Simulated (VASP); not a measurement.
# BN: what each functional gives, and what it costs, part 8 of 8

Wanted: bands and gap of BN from one functional after another. LASPH is on for some levels and off for others; the table marks which. The start is a cell from a database of measured crystal structures.

VASP 6.6.1, plane waves and PAW; the level of theory is named at each step.

Still holding for the runs below: The k-mesh is coarse for unscreened exact exchange, which converges slowly with it.

So far, least gap on mesh and path (eV): step 2 (bands, level LDA) 4.05; step 9 (bands, level HSE06) 5.58; step 10 (bands, level B3LYP) 5.97; step 12 (bands, level r2SCAN-EpsX, ε∞ used 4.053) 6.68; step 13 (bands, level r2SCANh) 5.58.

## 14. Bands with PBE0

This step: PBE0; plane waves and PAW (B, N) (VASP 6.6.1).

PBE0 keeps a quarter of exact exchange at all ranges; it tends to overshoot small gaps.

Contents of INCAR:

```
SYSTEM = BN
PREC = Accurate
ENCUT = 520
EDIFF = 1E-06
NELM = 100
ISMEAR = 0
SIGMA = 0.02
LREAL = .FALSE.
ALGO = Normal
LHFCALC = .TRUE.
AEXX = 0.25
GGA = PE
LASPH = .TRUE.
NBANDS = 14
PRECFOCK = Fast
HFRCUT = -1
LORBIT = 11
LWAVE = .FALSE.
LCHARG = .FALSE.
KPAR = 8
```

Contents of POSCAR:

```
BN
1.0
    2.5039900000      0.0000000000      0.0000000000
   -1.2519950000      2.1685189508      0.0000000000
    0.0000000000      0.0000000000      6.6612000000
B N
2 2
Direct
    0.3333333333      0.6666666667      0.2500000000
    0.6666666667      0.3333333333      0.7500000000
    0.3333333333      0.6666666667      0.7500000000
    0.6666666667      0.3333333333      0.2500000000
```

Contents of KPOINTS:

```
Automatic mesh
0
Gamma
6 6 2
0 0 0
```

Contents of KPOINTS_OPT:

```
Line mode
6
Line-mode
Reciprocal
  0.00000000   0.00000000   0.00000000 GAMMA
  0.50000000   0.00000000   0.00000000 M

  0.50000000   0.00000000   0.00000000 M
  0.33333333   0.33333333   0.00000000 K

  0.33333333   0.33333333   0.00000000 K
  0.00000000   0.00000000   0.00000000 GAMMA

  0.00000000   0.00000000   0.00000000 GAMMA
  0.00000000   0.00000000   0.50000000 A

  0.00000000   0.00000000   0.50000000 A
  0.50000000   0.00000000   0.50000000 L

  0.50000000   0.00000000   0.50000000 L
  0.33333333   0.33333333   0.50000000 H

  0.33333333   0.33333333   0.50000000 H
  0.00000000   0.00000000   0.50000000 A

  0.50000000   0.00000000   0.50000000 L
  0.50000000   0.00000000   0.00000000 M

  0.33333333   0.33333333   0.00000000 K
  0.33333333   0.33333333   0.50000000 H
```

PAW data sets: B and N (PBE family, release 64).

Started as:

```
$ mpirun -np 8 vasp_std
```

Numbers of over 12 decimals in the logs are rounded to 6 here.

Log:

```text
[banner, memory and clock lines left out]
running    8 mpi-ranks, on    1 nodes
[...]
[... a notice as in an earlier step ...]

 LDA part: xc-table for (Slater+PW92), standard interpolation
 found WAVECAR, reading the header
 POSCAR, INCAR and KPOINTS ok, starting setup
[...]
HFRCUT set to (new)   8.534879
 reading WAVECAR
 the WAVECAR file was read successfully
 initial charge from wavefunction
 entering main loop
       N       E                     dE             d eps       ncg     rms          rms(c)
DAV:   1    -0.426724339669E+02   -0.42672E+02   -0.37270E-01   428   0.618E+00    0.660E-01
DAV:   2    -0.426776988160E+02   -0.52648E-02   -0.97121E-03   458   0.773E-01    0.456E-01
DAV:   3    -0.426761975189E+02    0.15013E-02   -0.13924E-03   458   0.294E-01    0.266E-01
DAV:   4    -0.426758723310E+02    0.32519E-03   -0.49434E-04   440   0.171E-01    0.157E-01
DAV:   5    -0.426757917620E+02    0.80569E-04   -0.74300E-05   440   0.723E-02    0.907E-02
[...]
DAV:   8    -0.426757534017E+02    0.20788E-05   -0.11555E-06   232   0.113E-02    0.148E-02
DAV:   9    -0.426757527940E+02    0.60770E-06   -0.42429E-07   214   0.730E-03
   1 F= -.42675753E+02 E0= -.42675753E+02  d E =-.579566E-21
 Start KPOINTS_OPT (optional k-point list driver)
k-point batch [1-14\54]
       N       E                     dE             ncg
DAV:   1    -0.145815735743E+03   -0.91534E+04      392
DAV:   2    -0.141685065132E+04   -0.12710E+04      522
DAV:   3    -0.152075492113E+04   -0.10390E+03      458
DAV:   4    -0.152215424341E+04   -0.13993E+01      494
DAV:   5    -0.152216934291E+04   -0.15100E-01      506
DAV:   6    -0.152216951770E+04   -0.17478E-03      494
DAV:   7    -0.152216952091E+04   -0.32169E-05      392
DAV:   8    -0.152216952102E+04   -0.10840E-06      364
[...]
k-point batch [43-54\54]
       N       E                     dE             ncg
DAV:   1    -0.119794612283E+03   -0.10112E+05      336
DAV:   2    -0.108163448495E+04   -0.96184E+03      432
DAV:   3    -0.114388496814E+04   -0.62250E+02      408
DAV:   4    -0.114467232103E+04   -0.78735E+00      420
DAV:   5    -0.114467847274E+04   -0.61517E-02      414
DAV:   6    -0.114467851934E+04   -0.46602E-04      408
DAV:   7    -0.114467851980E+04   -0.45377E-06      306
```

Wall time 1.7 min (8 MPI ranks of AMD EPYC 7R43, shared host); peak memory 1.2 GiB.

From OUTCAR (step 14):

```text
 POSITION                                       TOTAL-FORCE (eV/Angst)
 -----------------------------------------------------------------------------------
     -0.00000      1.44568      1.66530        -0.000000     -0.000000     -0.000000
      1.25200      0.72284      4.99590        -0.000000      0.000000      0.000000
     -0.00000      1.44568      4.99590        -0.000000      0.000000     -0.000000
      1.25200      0.72284      1.66530         0.000000     -0.000000      0.000000
 -----------------------------------------------------------------------------------
    total drift:                               -0.000000     -0.000000      0.000000

  FREE ENERGIE OF THE ION-ELECTRON SYSTEM (eV)
  ---------------------------------------------------
  free  energy   TOTEN  =       -42.6757527940 eV

  energy  without entropy=      -42.6757527940  energy(sigma->0) =      -42.67575279

[... 2 parts as in an earlier step ...]

[... 1 further part left out ...]
[key lines of the parts left out:]
E-fermi :   1.1759
```

Electronic bands along the path, in eV, zero at the valence-band top; v1 is the highest filled band, c1 the lowest empty one:

| point | v4 | v3 | v2 | v1 | c1 | c2 | c3 | c4 |
| --- | --- | --- | --- | --- | --- | --- | --- | --- |
| Γ | -1.62 | -1.62 | -1.58 | -1.58 | 7.12 | 12.72 | 14.04 | 14.06 |
| 0.60 of the way | -4.28 | -3.82 | -3.75 | -2.33 | 9.73 | 10.03 | 10.76 | 12.71 |
| M | -4.67 | -4.60 | -1.58 | -0.53 | 6.31 | 7.81 | 11.80 | 12.26 |
| 0.40 of the way | -5.68 | -5.60 | -1.25 | -0.31 | 6.49 | 7.70 | 13.03 | 13.74 |
| K | -8.01 | -8.01 | -0.11 | -0.11 | 7.01 | 7.01 | 12.72 | 15.62 |
| 0.40 of the way | -5.31 | -5.25 | -3.49 | -1.68 | 9.51 | 9.82 | 10.77 | 15.18 |
| Γ | -1.62 | -1.62 | -1.58 | -1.58 | 7.12 | 12.72 | 14.04 | 14.04 |
| 0.40 of the way | -1.61 | -1.61 | -1.58 | -1.58 | 7.59 | 12.00 | 14.06 | 14.06 |
| A | -1.60 | -1.60 | -1.60 | -1.60 | 9.66 | 9.66 | 14.11 | 14.11 |
| 0.60 of the way | -3.78 | -3.78 | -3.38 | -3.38 | 9.90 | 9.90 | 12.36 | 12.36 |
| L | -4.64 | -4.64 | -1.03 | -1.03 | 6.80 | 6.80 | 12.24 | 12.24 |
| 0.40 of the way | -5.65 | -5.65 | -0.75 | -0.75 | 6.86 | 6.86 | 13.69 | 13.69 |
| H | -8.02 | -8.02 | -0.03 | -0.03 | 6.77 | 6.77 | 14.01 | 14.01 |
| 0.40 of the way | -5.28 | -5.28 | -2.64 | -2.64 | 9.40 | 9.40 | 13.53 | 13.53 |
| A | -1.60 | -1.60 | -1.60 | -1.60 | 9.66 | 9.66 | 14.11 | 14.11 |
| jump to L | -4.64 | -4.64 | -1.03 | -1.03 | 6.80 | 6.80 | 12.24 | 12.24 |
| 0.40 of the way | -4.66 | -4.62 | -1.36 | -0.73 | 6.45 | 7.32 | 12.06 | 12.28 |
| M | -4.67 | -4.60 | -1.58 | -0.53 | 6.31 | 7.81 | 11.80 | 12.26 |
| jump to K | -8.01 | -8.01 | -0.11 | -0.11 | 7.01 | 7.01 | 12.72 | 15.62 |
| 0.40 of the way | -8.01 | -8.01 | -0.08 | -0.08 | 6.92 | 6.92 | 12.94 | 15.62 |
| H | -8.02 | -8.02 | -0.03 | -0.03 | 6.77 | 6.77 | 14.01 | 14.01 |

Of the projections kept (B, N), the largest for each band there; the rest of the weight can lie on other orbitals:

| point | v4 | v3 | v2 | v1 | c1 | c2 | c3 | c4 |
| --- | --- | --- | --- | --- | --- | --- | --- | --- |
| Γ | N 0.69 | N 0.69 | N 0.70 | N 0.70 | N 1.00 | N 0.98 | B 0.82 | B 0.82 |
| M | N 0.59 | N 0.59 | N 0.84 | N 0.93 | B 0.99 | B 0.75 | B 0.53 | B 0.72 |
| K | B 0.53 | B 0.53 | N 0.99 | N 0.99 | B 0.95 | B 0.95 | - | N 0.81 |
| Γ | N 0.69 | N 0.69 | N 0.70 | N 0.70 | N 1.00 | N 0.98 | B 0.82 | B 0.82 |
| A | N 0.69 | N 0.69 | N 0.69 | N 0.69 | N 0.96 | N 0.96 | B 0.82 | B 0.82 |
| L | N 0.59 | N 0.59 | N 0.88 | N 0.88 | B 0.87 | B 0.87 | B 0.67 | B 0.67 |

The electronic bands as a text plot (rows in eV, shown from -8.0 to 12.2 only):

```
   11.8 |   +    ++         ++             ++               ++
   11.0 |    ++++         ++      +
   10.1 |    ++           ++        ++++++            ++++
    9.3 |                 ++       +                ++    ++
    8.4 |   +  ++           ++    +
    7.6 | ++   +++++++  ++    ++ +        +       ++        ++
    6.8 |+        ++++++        +          +++++++          + +++
    5.9 |        +                                           +
    5.1 |
    4.2 |
    3.4 |
    2.5 |
    1.7 |
    0.9 |
    0.0 |          *******                      **            ***
   -0.8 |      *******                     *****  **        **
   -1.7 |***     **     ****    ******    *               ****
   -2.5 | *******             **    ****            **  **
   -3.4 |   ***           ****          **            **
   -4.2 |*********            ***     *****           **    **
   -5.0 |        **       ****   **   **   ***      ******  **
   -5.9 |   *      *               ***        *           **
   -6.7 |*** **     *   **    *****     **     *  **
   -7.6 |            *    **                    *   **
         Γ       M    K         Γ  A        L    H        A|LM|KH
```

The gap is 6.31 eV, indirect. Against LDA that is +2.26 eV; this run took 9.0 times the core time, on fewer points of the path.

## 15. The ladder as a table

This step: ladder of functionals on one cell; plane waves and PAW (VASP 6.6.1).

Derived from the runs above.

A gap of 0 means none; cost is the wall time of each run, as given at its step, times its ranks, without the set-up around it; LASPH differs between rows, which moves results and costs too. Results by level, by row:

| level | gap (eV) | least direct gap (eV) | pressure (GPa) | cost (core minutes) | LASPH |
| --- | --- | --- | --- | --- | --- |
| LDA | 4.046 | 4.505 | -3.72 | 1.52 | off |
| PBEsol | 4.12 | 4.562 | 0.82 | 1.65 | off |
| PBE | 4.235 | 4.635 | 3.47 | 1.68 | off |
| r2SCAN | 4.837 | 5.316 | -0.2 | 6 | on |
| TB-mBJ | 6 | 6.405 | - | 3.6 | on |
| SCAN | 4.745 | 5.229 | -1.57 | 6.67 | on |
| HSE06 | 5.581 | 6.071 | - | 16 | on |
| B3LYP | 5.97 | 6.421 | - | 16.5 | on |
| r2SCAN-EpsX | 6.677 | 7.194 | - | 16.8 | on |
| r2SCANh | 5.582 | 6.074 | - | 16.5 | on |
| PBE0 | 6.31 | 6.793 | - | 13.7 | on |

## 16. Outcome

```json
{"gap, LDA": "4.05 eV", "gap, PBEsol": "4.12 eV", "gap, PBE": "4.23 eV", "gap, r2SCAN": "4.84 eV", "gap, TB-mBJ": "6.00 eV", "gap, SCAN": "4.74 eV", "gap, HSE06": "5.58 eV", "gap, B3LYP": "5.97 eV", "gap, r2SCAN-EpsX": "6.68 eV", "gap, r2SCANh": "5.58 eV", "gap, PBE0": "6.31 eV"}
```

For BN the functional decides between a gap of 4.05 eV (LDA) and 6.68 eV (r2SCAN-EpsX), while across these levels the cost spans a factor of 11. HSE06 moves the gap by +1.35 eV from PBE, at about 9.5 times the core time, though on fewer points of the path. On r2SCAN the gap grows with the share of exact exchange: 4.84 eV at none, 5.58 eV at 0.10, 6.68 eV at 0.25. PBE0 and HSE06 hold the same share of exact exchange; keeping its long-range part moves the gap by +0.73 eV, a figure that converges slowly with the mesh. TB-mBJ lands +0.42 eV from HSE06 at 22 % of its cost. All levels use one geometry and one mesh, kept coarse to afford the hybrids, so no gap here is fully converged. Costs come from a shared host, and the hybrids use PRECFOCK = Fast. These are single-particle gaps of a static lattice, without excitons or temperature. LASPH is on for some levels and off for others, so differences between them are not the functional's alone.

[Lines on the potential files, build, host, timing and source positions are cut from VASP's logs without a mark.]

[Logs are printed without paths, hosts, clocks, repeated set-up lines and the standing remarks that a program may print on its own settings, such as how far it seeks lower states.]

[Hosts, paths, dates, database ids (printed as entryN), source tags and the programs' standing remarks are cut or masked in the printed files.]

[A measured line is paired with the nearest computed mode of its activity, which favours agreement.]

[In band tables of VASP the shares of atoms and orbitals are scaled to a sum of 1 inside the atoms' spheres.]
